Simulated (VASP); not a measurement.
# YSi2 (P6/mmm) in VASP: relaxation of cell and atoms with PBEsol

Aim: the relaxation of cell and atoms of YSi2 with PBEsol.

Program: VASP 6.6.1. These are calculated values, not measurements. Logs are shortened: lines on timing, memory, paths and dates and some standing lists are left out, and cuts for length are marked.

## Step 1: The cell of the first run

Symmetry: P6/mmm, No. 191, hexagonal system. Conventional cell: a = 3.850 Å, b = 3.850 Å, c = 4.140 Å, α = 90.00°, β = 90.00°, γ = 120.00°. Y (site symmetry 6/mmm) has 12 Si at 3.04 Å and 8 Y at 3.85 to 4.14 Å within 4.2 Å. Within 2.9 Å of Si (site symmetry -6m2) lie 3 Si at 2.22 Å.

## Step 2: Relaxation of cell and atoms, PBEsol

File INCAR:

```
SYSTEM = YSi2
PREC = Accurate
ENCUT = 600
EDIFF = 1E-7
ISMEAR = -1
SIGMA = 0.05
LREAL = .False.
LASPH = .True.
NELM = 100
ALGO = Normal
ISIF = 3
LWAVE = .False.
LCHARG = .False.
GGA = PS
IBRION = 2
NSW = 70
EDIFFG = -0.005
```

File KPOINTS:

```
regular mesh
0
Gamma
  12 12 10
  0 0 0
```

File POSCAR:

```
YSi2
1.0
    3.8500000000      0.0000000000      0.0000000000
   -1.9250000000      3.3341978046      0.0000000000
    0.0000000000      0.0000000000      4.1400000000
Y Si
1 2
Direct
    0.0000000000      0.0000000000      0.0000000000
    0.3333333333      0.6666666667      0.5000000000
    0.6666666667      0.3333333333      0.5000000000
```

Potentials or basis: VASP PAW PBE potentials, release 64 (Y_sv, Si).

The run is started by

```
cat potpaw_PBE.64/Y_sv/POTCAR potpaw_PBE.64/Si/POTCAR > POTCAR
mpirun -np 1 vasp_std > vasp.out
```

OUTCAR:

```text
SYSTEM = YSi2
   PREC = Accurate
   ENCUT = 600
   EDIFF = 1E-7
   ISMEAR = -1
   LREAL = .False.
   LASPH = .True.
   NELM = 100
   ISIF = 3
   GGA = PS
   IBRION = 2
   NSW = 70
   EDIFFG = -0.005

 ion  position               nearest neighbor table
   1  0.000  0.000  0.000-   2 3.04   3 3.04   2 3.04   3 3.04   3 3.04   3 3.04   2 3.04   2 3.04
                             3 3.04   3 3.04   2 3.04   2 3.04
   2  0.333  0.667  0.500-   3 2.22   3 2.22   3 2.22   1 3.04   1 3.04   1 3.04   1 3.04   1 3.04
                             1 3.04
   3  0.667  0.333  0.500-   2 2.22   2 2.22   2 2.22   1 3.04   1 3.04   1 3.04   1 3.04   1 3.04
                             1 3.04

  LATTYP: Found a hexagonal cell.
 ALAT       =     3.8500000000
 C/A-ratio  =     1.0753246753

  Lattice vectors:

 A1 = (   3.8500000000,   0.0000000000,   0.0000000000)
 A2 = (  -1.9250000000,   3.3341978046,   0.0000000000)
 A3 = (   0.0000000000,   0.0000000000,   4.1400000000)

Analysis of symmetry for initial positions (statically):
=====================================================================
 Subroutine PRICEL returns:
 Original cell was already a primitive cell.

 Routine SETGRP: Setting up the symmetry group for a
 hexagonal supercell.

 Subroutine GETGRP returns: Found 24 space group operations
 (whereof 24 operations were pure point group operations)
 out of a pool of 24 trial point group operations.

The static configuration has the point symmetry D_6h.

Analysis of symmetry for dynamics (positions and initial velocities):
=====================================================================
 Subroutine PRICEL returns:
 Original cell was already a primitive cell.

 Routine SETGRP: Setting up the symmetry group for a
 hexagonal supercell.

 Subroutine GETGRP returns: Found 24 space group operations
 (whereof 24 operations were pure point group operations)
 out of a pool of 24 trial point group operations.

The dynamic configuration has the point symmetry D_6h.

 Subroutine INISYM returns: Found 24 space group operations
 (whereof 24 operations are pure point group operations),
 and found     1 'primitive' translations

----------------------------------------------------------------------------------------

                                     Primitive cell

  volume of cell :      53.1438

  direct lattice vectors                    reciprocal lattice vectors
     3.850000000  0.000000000  0.000000000     0.259740260  0.149961109  0.000000000
    -1.925000000  3.334197805  0.000000000     0.000000000  0.299922218  0.000000000
     0.000000000  0.000000000  4.140000000     0.000000000  0.000000000  0.241545894

  length of vectors
     3.850000000  3.850000000  4.140000000     0.299922218  0.299922218  0.241545894

  position of ions in fractional coordinates (direct lattice)
     0.000000000  0.000000000  0.000000000
     0.333333333  0.666666667  0.500000000
     0.666666667  0.333333333  0.500000000

  ion indices of the primitive-cell ions
   primitive index   ion index
                 1           1
                 2           2
                 3           3

----------------------------------------------------------------------------------------

 KPOINTS: regular mesh

Automatic generation of k-mesh.
 Grid dimensions read from file:
 generate k-points for:   12   12   10

 Generating k-lattice:

  Cartesian coordinates                     Fractional coordinates (reciprocal lattice)
     0.021645022  0.012496759  0.000000000     0.083333333  0.000000000  0.000000000
     0.000000000  0.024993518  0.000000000     0.000000000  0.083333333  0.000000000
     0.000000000  0.000000000  0.024154589     0.000000000  0.000000000  0.100000000

  Length of vectors
     0.024993518  0.024993518  0.024154589

  Shift w.r.t. Gamma in fractional coordinates (k-lattice)
     0.000000000  0.000000000  0.000000000

 Subroutine IBZKPT returns following result:
 ===========================================

 Found    114 irreducible k-points:

 Following reciprocal coordinates:
            Coordinates               Weight
  0.000000  0.000000  0.000000      1.000000
  0.083333 -0.000000  0.000000      6.000000
  0.166667  0.000000  0.000000      6.000000
  0.250000  0.000000  0.000000      6.000000
  0.333333  0.000000  0.000000      6.000000
  0.416667 -0.000000  0.000000      6.000000
[... 16 lines left out ...]
  0.250000  0.000000  0.100000     12.000000
  0.333333  0.000000  0.100000     12.000000
 [... further k-points ...]
   k-points           NKPTS =    114   k-points in BZ     NKDIM =    114   number of bands    NBANDS=     13
   number of dos      NEDOS =    301   number of ions     NIONS =      3
   total plane-waves  NPLWV =  36864
   dimension x,y,z NGX =    32 NGY =   32 NGZ =   36
   dimension x,y,z NGXF=    64 NGYF=   64 NGZF=   72
   ions per type =               1   2
   NGX,Y,Z   is equivalent  to a cutoff of  13.82, 13.82, 14.46 a.u.
   NGXF,Y,Z  is equivalent  to a cutoff of  27.64, 27.64, 28.91 a.u.
 SYSTEM =  YSi2
   PREC   = accura    normal or accurate (medium, high low for compatibility)
   ISTART =      0    job   : 0-new  1-cont  2-samecut
   ICHARG =      2    charge: 1-file 2-atom 10-const
   ISPIN  =      1    spin polarized calculation?
   LNONCOLLINEAR =      F non collinear calculations
   LSORBIT =      F    spin-orbit coupling
   LASPH  =      T    aspherical Exc in radial PAW
   ENCUT  =  600.0 eV  44.10 Ry    6.64 a.u.   7.69  7.69  8.27*2*pi/ulx,y,z
   NELM   =    100;   NELMIN=  2; NELMDL= -5     # of ELM steps
   EDIFF  = 0.1E-06   stopping-criterion for ELM
   LREAL  =      F    real-space projection
   EDIFFG = -.5E-02   stopping-criterion for IOM
   NSW    =     70    number of steps for IOM
   IBRION =      2    ionic relax: 0-MD 1-quasi-New 2-CG
   NFREE  =      1    steps in history (QN), initial steepest desc. (CG)
   ISIF   =      3    stress and relaxation
   ISYM   =      2    0-nonsym 1-usesym 2-fastsym
   POTIM  = 0.5000    time-step for ionic-motion
   TEBEG  =    0.0;   TEEND  =   0.0 temperature during run
   PSTRESS=    0.0 pullay stress
   NELECT =      19.0000    total number of electrons
   NUPDOWN=      -1.0000    fix difference up-down
   EMIN   =  10.00;   EMAX   =-10.00  energy-range for DOS
   EFERMI =   0.00;   METHOD = LEGACY
   ISMEAR =    -1;   SIGMA  =   0.05  broadening in eV -4-tet -1-fermi 0-gaus
   EFERMI_NEDOS =   21; number of points for ismear=-14 and -15
   IALGO  =     38    algorithm
   IMIX   =      4    mixing-type and parameters
     AMIX     =   0.40;   BMIX     =  1.00
     AMIX_MAG =   1.60;   BMIX_MAG =  1.00
  volume/ion in A,a.u.               =      17.71       119.54
  Fermi-wavevector in a.u.,A,eV,Ry     =   1.161917  2.195705 18.368570  1.350052
  Thomas-Fermi vector in A             =   2.298484
   LORBIT       =      0    0 simple, 1 ext, 2 COOP (PROOUT), +10 PAW based schemes
   GGA     = PS    functional components
   LHFCALC =     F    Hartree Fock is set to
   AEXX    =    0.0000 exact exchange contribution
   IVDW    =     0    specifies the selected vdW correction
   LEPSILON=     F    determine dielectric tensor
   LRPA    =     F    only Hartree local field effects (RPA)
 conjugate gradient relaxation of ions
 non-spin polarized calculation
  energy-cutoff  :      600.00
  volume of cell :       53.14
 maximum number of plane-waves:      1794
 NGX is ok and might be reduce to    32
   NGX = 15   NGY = 15   NGZ = 17

--------------------------------------- Ionic step        1  -------------------------------------------

 number of electron      19.0000000 magnetization

 Free energy of the ion-electron system (eV)
  ---------------------------------------------------
  ext. energy  EPLUGINS =         0.00000000
  ---------------------------------------------------
  free energy    TOTEN  =       -19.93291745 eV

  energy without entropy =      -19.91858713  energy(sigma->0) =      -19.92575229

------------------------ aborting loop because EDIFF is reached ----------------------------------------

  FORCE on cell =-STRESS in cart. coord.  units (eV):
  Direction    XX          YY          ZZ          XY          YZ          ZX
  --------------------------------------------------------------------------------------
  -------------------------------------------------------------------------------------
  Total        4.3278370      4.3278370     -0.9285151      0.0000000      0.0000000     -0.0000000
  in kB      130.4755235    130.4755235    -27.9928498      0.0000000      0.0000000     -0.0000000
  external PRESSURE =      77.6527324 kB  Pullay stress =       0.0000000 kB
[... 244 lines left out ...]
  energy  without entropy=      -20.1621812579  energy(sigma->0) =      -20.16946424

--------------------------------------- Ionic step        8  -------------------------------------------

 number of electron      19.0000000 magnetization

 Free energy of the ion-electron system (eV)
  ---------------------------------------------------
  ext. energy  EPLUGINS =         0.00000000
  ---------------------------------------------------
  free energy    TOTEN  =       -20.17681681 eV

  energy without entropy =      -20.16226769  energy(sigma->0) =      -20.16954225

 E-fermi :   7.1981     XC(G=0): -10.7760

 val. band max:        7.1979584263   @ k =   0.1667   0.1667   0.5000
 cond. band min:       7.2030474095   @ k =   0.2500   0.2500   0.1000
 fundamental gap:      0.0050889832
 Fermi energy:         7.1980669750

 k-point     1 :       0.0000    0.0000    0.0000
  band No.  band energies     occupation
      1     -35.2358      2.00000
      2     -15.2671      2.00000
      3     -15.2669      2.00000
      4     -15.2669      2.00000
      5      -4.9758      2.00000
      6       3.6944      2.00000
      7       3.6944      2.00000
      8       5.1994      2.00000
      9       5.7636      2.00000
     10       5.9539      2.00000
     11       8.2434      0.00000
     12       8.2434      0.00000
     13       9.8235      0.00000
[... 353 lines left out ...]
 k-point    24 :       0.3333    0.0000    0.1000
  band No.  band energies     occupation
      1     -35.2273      2.00000
      2     -15.4048      2.00000
      3     -15.2956      2.00000
      4     -15.2660      2.00000
      5      -3.5930      2.00000
      6      -0.0559      2.00000
      7       3.3250      2.00000
      8       4.6303      2.00000
      9       4.9751      2.00000
     10       8.1280      0.00000
     11       8.7128      0.00000
     12       8.7552      0.00000
     13       9.9784      0.00000

 [... further k-points ...]

------------------------ aborting loop because EDIFF is reached ----------------------------------------

  FORCE on cell =-STRESS in cart. coord.  units (eV):
  Direction    XX          YY          ZZ          XY          YZ          ZX
  --------------------------------------------------------------------------------------
  -------------------------------------------------------------------------------------
  Total        0.0005179      0.0005179      0.0018623      0.0000000      0.0000000      0.0000000
  in kB        0.0148826      0.0148826      0.0535163      0.0000000      0.0000000      0.0000000
  external PRESSURE =       0.0277605 kB  Pullay stress =       0.0000000 kB
[... 18 lines left out ...]
  FREE ENERGIE OF THE ION-ELECTRON SYSTEM (eV)
  ---------------------------------------------------
  free  energy   TOTEN  =       -20.1768168129 eV

  energy  without entropy=      -20.1622676874  energy(sigma->0) =      -20.16954225

 reached required accuracy - stopping structural energy minimisation
```

It took 14 min on 1 thread of Oxide Virtual Turin-like, shared host; peak memory 0.25 GiB.

Results:

* Free energy: -20.1768 eV
* Relaxed volume: 18.58 Å³/atom
* Relaxed cell: a = 4.067 Å, b = 4.067 Å, c = 3.892 Å, α = 90.00°, β = 90.00°, γ = 120.00°
* Space group after relaxing (to 0.1 Å): P6/mmm (No. 191)
* Energy gained by relaxing: 81.3 meV/atom
* Ionic steps: 8
* Pressure after relaxing: 0.0 GPa
* Band gap on the k mesh: zero (an odd number of electrons rules out a gap without spin polarisation)

The path:
| step | energy change (eV) | largest force (eV/Å) | pressure (GPa) | volume (Å³) |
| --- | --- | --- | --- | --- |
| 1 | 0.0000 | 0.0000 | 7.77 | 53.14 |
| 2 | -0.1620 | 0.0000 | -5.34 | 59.89 |
| 3 | -0.1918 | 0.0000 | -2.24 | 57.71 |
| 4 | -0.2374 | 0.0000 | -0.55 | 56.28 |
| 5 | -0.2435 | 0.0000 | 0.33 | 55.59 |
| 6 | -0.2435 | 0.0000 | 0.41 | 55.54 |
| 7 | -0.2438 | 0.0000 | -0.16 | 55.84 |
| 8 | -0.2439 | 0.0000 | 0.00 | 55.75 |

Final structure:
```
CELL_PARAMETERS angstrom
4.06719 0.00000 0.00000
-2.03359 3.52229 0.00000
0.00000 0.00000 3.89190
ATOMIC_POSITIONS crystal
Y 0.00000 0.00000 0.00000
Si 0.33333 0.66667 0.50000
Si 0.66667 0.33333 0.50000
```

Levels at points of the mesh, in eV from the Fermi level:
| k point | band 8 | band 9 | band 10 | band 11 | band 12 | band 13 |
| --- | --- | --- | --- | --- | --- | --- |
| (0.00, 0.00, 0.00) | -2.00 | -1.43 | -1.24 | 1.05 | 1.05 | 2.63 |
| (0.50, 0.00, 0.00) | -2.71 | -2.29 | 1.11 | 1.64 | 2.86 | 2.87 |
| (0.00, 0.00, 0.50) | -2.51 | -1.24 | -1.24 | -0.06 | 0.53 | 0.53 |
| (0.50, 0.00, 0.50) | -3.44 | -3.27 | -0.28 | 3.56 | 3.63 | 4.08 |

Caveat: the PAW data sets were made with another functional, which shifts forces and pressure a little; an odd number of electrons without spin polarisation forces a metal; a magnetic or distorted state may lie lower. Zero-point motion and thermal expansion aren't in these numbers.
